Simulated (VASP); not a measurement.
# NbSi2: a set of VASP runs, part 2 of 4

Aim: see what NbSi2 gives as the level of theory, the job and the settings change. The start is a cell from a database of measured crystal structures.

VASP 6.6.1, plane waves and PAW; the level of theory is named at each step.

So far, pressure (GPa): step 2 (reference run) -0.252.

**3. Relaxing cell and atoms (LDA + U, through ASE) (continued)**

Level of this step: LDA, DFT+U (Nb d 3 eV), spin-polarised from a ferrimagnetic start; plane waves and PAW (Nb_pv, Si) (VASP).

OUTCAR, selected parts (step 3):

```text
 Found     26 irreducible k-points:

   k-points           NKPTS =     26   k-points in BZ     NKDIM =     26   number of bands    NBANDS=     42

   NELECT =      57.0000    total number of electrons

atom =   1  type =  1  l = 2

 onsite density matrix

spin component  1

  0.2829  0.0000  0.0099  0.0000 -0.0072
  0.0000  0.3343  0.0000 -0.0261  0.0000
  0.0099  0.0000  0.2626  0.0000  0.0057
  0.0000 -0.0261  0.0000  0.3041  0.0000
 -0.0072  0.0000  0.0057  0.0000  0.2912

spin component  2

 occupancies and eigenvectors

  o =  0.2566  v =  0.0000  0.0000  0.0000  0.0000  0.0000 -0.3985  0.0000  0.8879  0.0000 -0.2300      0.0000  0.0000  0.0000  0.0000  0.0000  0.0000  0.0000  0.0000  0.0000  0.0000
  o =  0.2566  v = -0.3985  0.0000  0.8879  0.0000 -0.2300  0.0000  0.0000  0.0000  0.0000  0.0000      0.0000  0.0000  0.0000  0.0000  0.0000  0.0000  0.0000  0.0000  0.0000  0.0000
  o =  0.2846  v =  0.7690 -0.0000  0.4601 -0.0000  0.4438  0.0000  0.0000  0.0000  0.0000  0.0000      0.0000  0.0000  0.0000  0.0000  0.0000  0.0000  0.0000  0.0000  0.0000  0.0000
  o =  0.2846  v =  0.0000  0.0000  0.0000  0.0000  0.0000  0.7690  0.0000  0.4601  0.0000  0.4438      0.0000  0.0000  0.0000  0.0000  0.0000  0.0000  0.0000  0.0000  0.0000  0.0000
  o =  0.2891  v = -0.0000 -0.5000  0.0000 -0.8660  0.0000  0.0000  0.0000  0.0000  0.0000  0.0000      0.0000  0.0000  0.0000  0.0000  0.0000  0.0000  0.0000  0.0000  0.0000  0.0000
  o =  0.2891  v =  0.0000  0.0000  0.0000  0.0000  0.0000 -0.0000  0.5000 -0.0000  0.8660 -0.0000      0.0000  0.0000  0.0000  0.0000  0.0000  0.0000  0.0000  0.0000  0.0000  0.0000
  o =  0.2954  v =  0.0000  0.0000  0.0000  0.0000  0.0000 -0.4999  0.0000  0.0000  0.0000  0.8661      0.0000  0.0000  0.0000  0.0000  0.0000  0.0000  0.0000  0.0000  0.0000  0.0000
  o =  0.2954  v = -0.4999  0.0000  0.0000  0.0000  0.8661  0.0000  0.0000  0.0000  0.0000  0.0000      0.0000  0.0000  0.0000  0.0000  0.0000  0.0000  0.0000  0.0000  0.0000  0.0000
  o =  0.3493  v =  0.0000 -0.8660  0.0000  0.5000 -0.0000  0.0000  0.0000  0.0000  0.0000  0.0000      0.0000  0.0000  0.0000  0.0000  0.0000  0.0000  0.0000  0.0000  0.0000  0.0000
  o =  0.3493  v =  0.0000  0.0000  0.0000  0.0000  0.0000 -0.0000  0.8660 -0.0000 -0.5000  0.0000      0.0000  0.0000  0.0000  0.0000  0.0000  0.0000  0.0000  0.0000  0.0000  0.0000

atom =   2  type =  1  l = 2

 onsite density matrix

spin component  1

  0.2829  0.0000 -0.0099  0.0000  0.0072
  0.0000  0.3342  0.0000  0.0261  0.0000
 -0.0099  0.0000  0.2626  0.0000  0.0057
  0.0000  0.0261  0.0000  0.3041  0.0000
  0.0072  0.0000  0.0057  0.0000  0.2912

spin component  2

 occupancies and eigenvectors

  o =  0.2566  v =  0.3985 -0.0000  0.8879  0.0000 -0.2300  0.0000  0.0000  0.0000  0.0000  0.0000      0.0000  0.0000  0.0000  0.0000  0.0000  0.0000  0.0000  0.0000  0.0000  0.0000
  o =  0.2566  v =  0.0000  0.0000  0.0000  0.0000  0.0000 -0.3985 -0.0000 -0.8879  0.0000  0.2300      0.0000  0.0000  0.0000  0.0000  0.0000  0.0000  0.0000  0.0000  0.0000  0.0000
  o =  0.2846  v =  0.0000  0.0000  0.0000  0.0000  0.0000  0.7689 -0.0000 -0.4601  0.0000 -0.4439      0.0000  0.0000  0.0000  0.0000  0.0000  0.0000  0.0000  0.0000  0.0000  0.0000
  o =  0.2846  v = -0.7689 -0.0000  0.4601  0.0000  0.4439  0.0000  0.0000  0.0000  0.0000  0.0000      0.0000  0.0000  0.0000  0.0000  0.0000  0.0000  0.0000  0.0000  0.0000  0.0000
  o =  0.2891  v =  0.0000  0.0000  0.0000  0.0000  0.0000 -0.0000 -0.5000  0.0000  0.8660 -0.0000      0.0000  0.0000  0.0000  0.0000  0.0000  0.0000  0.0000  0.0000  0.0000  0.0000
  o =  0.2891  v =  0.0000 -0.5000 -0.0000  0.8660  0.0000  0.0000  0.0000  0.0000  0.0000  0.0000      0.0000  0.0000  0.0000  0.0000  0.0000  0.0000  0.0000  0.0000  0.0000  0.0000
  o =  0.2954  v =  0.5000  0.0000  0.0000 -0.0000  0.8660  0.0000  0.0000  0.0000  0.0000  0.0000      0.0000  0.0000  0.0000  0.0000  0.0000  0.0000  0.0000  0.0000  0.0000  0.0000
  o =  0.2954  v =  0.0000  0.0000  0.0000  0.0000  0.0000  0.5000 -0.0000  0.0000  0.0000  0.8660      0.0000  0.0000  0.0000  0.0000  0.0000  0.0000  0.0000  0.0000  0.0000  0.0000
  o =  0.3493  v =  0.0000 -0.8660 -0.0000 -0.5000 -0.0000  0.0000  0.0000  0.0000  0.0000  0.0000      0.0000  0.0000  0.0000  0.0000  0.0000  0.0000  0.0000  0.0000  0.0000  0.0000
  o =  0.3493  v =  0.0000  0.0000  0.0000  0.0000  0.0000  0.0000 -0.8660  0.0000 -0.5000  0.0000      0.0000  0.0000  0.0000  0.0000  0.0000  0.0000  0.0000  0.0000  0.0000  0.0000

atom =   3  type =  1  l = 2

 onsite density matrix

spin component  1

  0.2954  0.0000 -0.0000  0.0000  0.0000
  0.0000  0.2891  0.0000 -0.0000  0.0000
 -0.0000  0.0000  0.2626  0.0000 -0.0114
  0.0000 -0.0000  0.0000  0.3493  0.0000
  0.0000  0.0000 -0.0114  0.0000  0.2787

spin component  2

 occupancies and eigenvectors

  o =  0.2566  v =  0.0000  0.0000  0.0000  0.0000  0.0000  0.0000  0.0000 -0.8879  0.0000 -0.4601      0.0000  0.0000  0.0000  0.0000  0.0000  0.0000  0.0000  0.0000  0.0000  0.0000
  o =  0.2566  v =  0.0000 -0.0000 -0.8879 -0.0000 -0.4601  0.0000  0.0000  0.0000  0.0000  0.0000      0.0000  0.0000  0.0000  0.0000  0.0000  0.0000  0.0000  0.0000  0.0000  0.0000
  o =  0.2846  v =  0.0000  0.0000  0.0000  0.0000  0.0000  0.0001  0.0000  0.4601  0.0000 -0.8879      0.0000  0.0000  0.0000  0.0000  0.0000  0.0000  0.0000  0.0000  0.0000  0.0000
  o =  0.2846  v =  0.0001  0.0000  0.4601  0.0000 -0.8879  0.0000  0.0000  0.0000  0.0000  0.0000      0.0000  0.0000  0.0000  0.0000  0.0000  0.0000  0.0000  0.0000  0.0000  0.0000
  o =  0.2891  v =  0.0000 -1.0000  0.0000 -0.0000 -0.0000  0.0000  0.0000  0.0000  0.0000  0.0000      0.0000  0.0000  0.0000  0.0000  0.0000  0.0000  0.0000  0.0000  0.0000  0.0000
  o =  0.2891  v =  0.0000  0.0000  0.0000  0.0000  0.0000  0.0000 -1.0000  0.0000 -0.0000 -0.0000      0.0000  0.0000  0.0000  0.0000  0.0000  0.0000  0.0000  0.0000  0.0000  0.0000
  o =  0.2954  v =  0.0000  0.0000  0.0000  0.0000  0.0000  1.0000  0.0000 -0.0000  0.0000  0.0001      0.0000  0.0000  0.0000  0.0000  0.0000  0.0000  0.0000  0.0000  0.0000  0.0000
  o =  0.2954  v =  1.0000  0.0000 -0.0000  0.0000  0.0001  0.0000  0.0000  0.0000  0.0000  0.0000      0.0000  0.0000  0.0000  0.0000  0.0000  0.0000  0.0000  0.0000  0.0000  0.0000
  o =  0.3493  v =  0.0000  0.0000 -0.0000 -1.0000 -0.0000  0.0000  0.0000  0.0000  0.0000  0.0000      0.0000  0.0000  0.0000  0.0000  0.0000  0.0000  0.0000  0.0000  0.0000  0.0000
  o =  0.3493  v =  0.0000  0.0000  0.0000  0.0000  0.0000  0.0000  0.0000 -0.0000 -1.0000  0.0000      0.0000  0.0000  0.0000  0.0000  0.0000  0.0000  0.0000  0.0000  0.0000  0.0000

 E-fermi :   8.7857

 spin component 1
 k-point     1 :       0.0000    0.0000    0.0000
  band No.  band energies     occupation
    ...
     25       6.6263      1.00000
     26       6.6264      1.00000
     27       6.8615      1.00000
     28       6.8616      1.00000
     29       7.6495      1.00000
     30       9.7202      0.00000
     31      11.9976      0.00000
     32      12.0087      0.00000
     33      12.1126      0.00000
     34      12.1126      0.00000
    ...

 k-point     2 :       0.2000    0.0000    0.0000
  band No.  band energies     occupation
    ...
     25       6.7980      1.00000
     26       7.0143      1.00000
     27       7.0244      1.00000
     28       7.3491      1.00000
     29       7.4883      1.00000
     30       9.4692      0.00000
     31      10.8043      0.00000
     32      11.0440      0.00000
     33      11.5705      0.00000
     34      11.6535      0.00000
    ...

 k-point     3 :       0.0000    0.2000    0.0000
  band No.  band energies     occupation
    ...
     25       6.7980      1.00000
     26       7.0143      1.00000
     27       7.0244      1.00000
     28       7.3491      1.00000
     29       7.4883      1.00000
     30       9.4692      0.00000
     31      10.8043      0.00000
     32      11.0439      0.00000
     33      11.5704      0.00000
     34      11.6535      0.00000
    ...

 k-point     4 :      -0.2000    0.2000    0.0000
  band No.  band energies     occupation
    ...
     25       6.7980      1.00000
     26       7.0143      1.00000
     27       7.0244      1.00000
     28       7.3491      1.00000
     29       7.4883      1.00000
     30       9.4692      0.00000
     31      10.8043      0.00000
     32      11.0440      0.00000
     33      11.5705      0.00000
     34      11.6535      0.00000
    ...

  Total       -0.0552382     -0.0564182      0.0134172     -0.0002928      0.0000000      0.0000000
  in kB       -0.6715508     -0.6858968      0.1631181     -0.0035602      0.0000000      0.0000000
  external PRESSURE =      -0.3981098 kB  Pullay stress =       0.0000000 kB

  energy-cutoff  :      400.00
  volume of cell :      131.79
      direct lattice vectors                 reciprocal lattice vectors
     4.812779645  0.000001791  0.000000000     0.207780089  0.119961630  0.000000000
    -2.406388271  4.167995819  0.000000000    -0.000000089  0.239923414  0.000000000
     0.000000000  0.000000000  6.569738124     0.000000000  0.000000000  0.152213069

 POSITION                                       TOTAL-FORCE (eV/Angst)
 -----------------------------------------------------------------------------------
     -1.20319      2.08400      1.09496         0.000000      0.000000     -0.000011
      1.20320      2.08400      5.47478         0.000000      0.000000      0.000013
      2.40639      0.00000      3.28487         0.000000      0.000000     -0.000018
      1.14188      0.65926      1.09496        -0.002063     -0.001097     -0.000151
     -1.26451      3.50873      5.47478        -0.002020      0.001124      0.000089
      2.40639      2.84947      3.28487        -0.000042      0.002348      0.000070
      1.26451      3.50873      1.09496         0.002063      0.001097     -0.000151
      3.67090      0.65927      5.47478         0.002020     -0.001124      0.000089
     -0.00000      1.31853      3.28487         0.000042     -0.002348      0.000070
 -----------------------------------------------------------------------------------
    total drift:                               -0.000000      0.000000     -0.000020

  FREE ENERGIE OF THE ION-ELECTRON SYSTEM (eV)
  ---------------------------------------------------
  free  energy   TOTEN  =       -65.0164959783 eV

  energy  without entropy=      -65.0140763219  energy(sigma->0) =      -65.01528615

 reached required accuracy - stopping structural energy minimisation

 total charge
# of ion       s       p       d       tot
------------------------------------------
    1        0.334   6.397   2.910   9.641
    2        0.334   6.397   2.910   9.641
    3        0.334   6.397   2.910   9.641
    4        0.761   0.878   0.000   1.639
    5        0.761   0.878   0.000   1.639
    6        0.761   0.878   0.000   1.639
    7        0.761   0.878   0.000   1.639
    8        0.761   0.878   0.000   1.639
    9        0.761   0.878   0.000   1.639
--------------------------------------------------
tot          5.566  24.458   8.730  38.754

 magnetization (x)
# of ion       s       p       d       tot
------------------------------------------
    1        0.000  -0.000   0.000   0.000
    2        0.000  -0.000  -0.000  -0.000
    3       -0.000   0.000   0.000   0.000
    4       -0.000  -0.000   0.000  -0.000
    5        0.000  -0.000   0.000  -0.000
    6       -0.000  -0.000   0.000  -0.000
    7       -0.000  -0.000   0.000  -0.000
    8        0.000  -0.000   0.000  -0.000
    9       -0.000  -0.000   0.000  -0.000
--------------------------------------------------
tot         -0.000  -0.000   0.000   0.000

[... 5 parts as in an earlier step ...]

[... 6 further parts left out ...]
```

CONTCAR:

```
Nb Si
   1.00000000000000
     4.8127796454310179    0.0000017913076486    0.0000000000000000
    -2.4063882712047704    4.1679958185576842    0.0000000000000000
     0.0000000000000000    0.0000000000000000    6.5697381239724155
  Nb              Si
     3     6
Direct
     0.0000000000000000    0.5000000000000000    0.1666674500936438
     0.5000000000000000    0.5000000000000000    0.8333328661216316
     0.5000000000000000    0.0000000000000000    0.4999996898922222
     0.3163467153714030    0.1581725608711333    0.1666677607488120
     0.1581736354788907    0.8418269703147188    0.8333328037415121
     0.8418272169804760    0.6836535939945967    0.4999994324559269
     0.6836532846285972    0.8418274391288666    0.1666677607488120
     0.8418263645211093    0.1581730296852813    0.8333328037415121
     0.1581727830195240    0.3163464060054032    0.4999994324559269
```

The k-mesh is coarse for a metal. A U on the itinerant d states of such a compound is hard to justify; it moves the bands at the Fermi level. The PAW data sets were made with PBE, though LDA sets exist; this is a small mismatch. The run keeps the 2 symmetry operations of its start, so it cannot find a distortion of lower symmetry.

Step by step:

```csv
step,energy less that of the first step (eV),largest force (eV/Å),pressure (GPa),volume (Å³)
1,0.0000,0.1792,-1.15,132.58
2,-0.0033,0.0768,1.72,130.55
3,-0.0071,0.1214,0.49,131.40
4,-0.0109,0.0216,0.12,131.65
5,-0.0110,0.0013,0.04,131.71
6,-0.0111,0.0023,-0.04,131.79
```

```csv
"conventional cell, symmetrised",before,after,change
a (Å),4.819,4.813,-0.1 %
b (Å),4.819,4.813,-0.1 %
c (Å),6.592,6.570,-0.3 %
volume (Å³/atom),14.73,14.64,-0.6 %
```

The atoms that moved most (Å, as changes of fractional coordinates times the final cell):

```csv
atom,dx,dy,dz,length
Si6,0.000,0.014,0.000,0.014
Si9,0.000,-0.014,0.000,0.014
Si8,0.012,-0.007,0.000,0.014
Si5,-0.012,0.007,0.000,0.014
Si7,0.012,0.007,0.000,0.014
Si4,-0.012,-0.007,0.000,0.014
```

Final coordinates:

```xyz
9
Lattice="4.8128 0.0000 0.0000 -2.4064 4.1680 0.0000 0.0000 0.0000 6.5697" Properties=species:S:1:pos:R:3 pbc="T T T"
Nb   -1.2032    2.0840    1.0950
Nb    1.2032    2.0840    5.4748
Nb    2.4064    0.0000    3.2849
Si    1.1419    0.6593    1.0950
Si   -1.2645    3.5087    5.4748
Si    2.4064    2.8495    3.2849
Si    1.2645    3.5087    1.0950
Si    3.6709    0.6593    5.4748
Si    0.0000    1.3185    3.2849
```

Numbers from this step:

- electrons: 57
- bands: 42
- irreducible k-points: 26
- symmetry operations: 2
- free energy (TOTEN): -65.0165 eV
- energy at zero smearing: -65.0153 eV
- Fermi energy: 8.786 eV
- pressure: -0.03981 GPa
- SCF cycles over all ionic steps: 45

The spin moment in the PAW sphere vanishes on all atoms.

It ends with a largest force of 0.002 eV/Å and a pressure of -0.04 GPa.

Measured cost of this study's runs, whether or not they are used above (VASP, NbSi2, 9 atoms, cutoff 400 eV), all on 4 MPI ranks of AMD EPYC 7R43 (Zen 3), shared host:

| run | level | k-mesh | runs | wall time |
| --- | --- | --- | --- | --- |
| SCF | PBE | 7×7×4 | 1 | 50 s |
| whole script (driven by ASE) | LDA+U, spin-polarised | 5×5×3 | 1 | 5.5 min |
| SCF | r2SCAN | 5×5×3 | 7 | 89 s to 1.7 min each |

(Part 2 of 4 ends here.)

[Lines on the potential files, build, host, timing and source positions are cut from VASP's logs without a mark.]

[Logs are printed without paths, hosts, clocks, repeated set-up lines and the standing remarks that a program may print on its own settings, such as how far it seeks lower states.]

[Hosts, paths, dates, database ids (printed as entryN), source tags and the programs' standing remarks are cut or masked in the printed files.]

[A measured line is paired with the nearest computed mode of its activity, which favours agreement.]

[In band tables of VASP the shares of atoms and orbitals are scaled to a sum of 1 inside the atoms' spheres.]
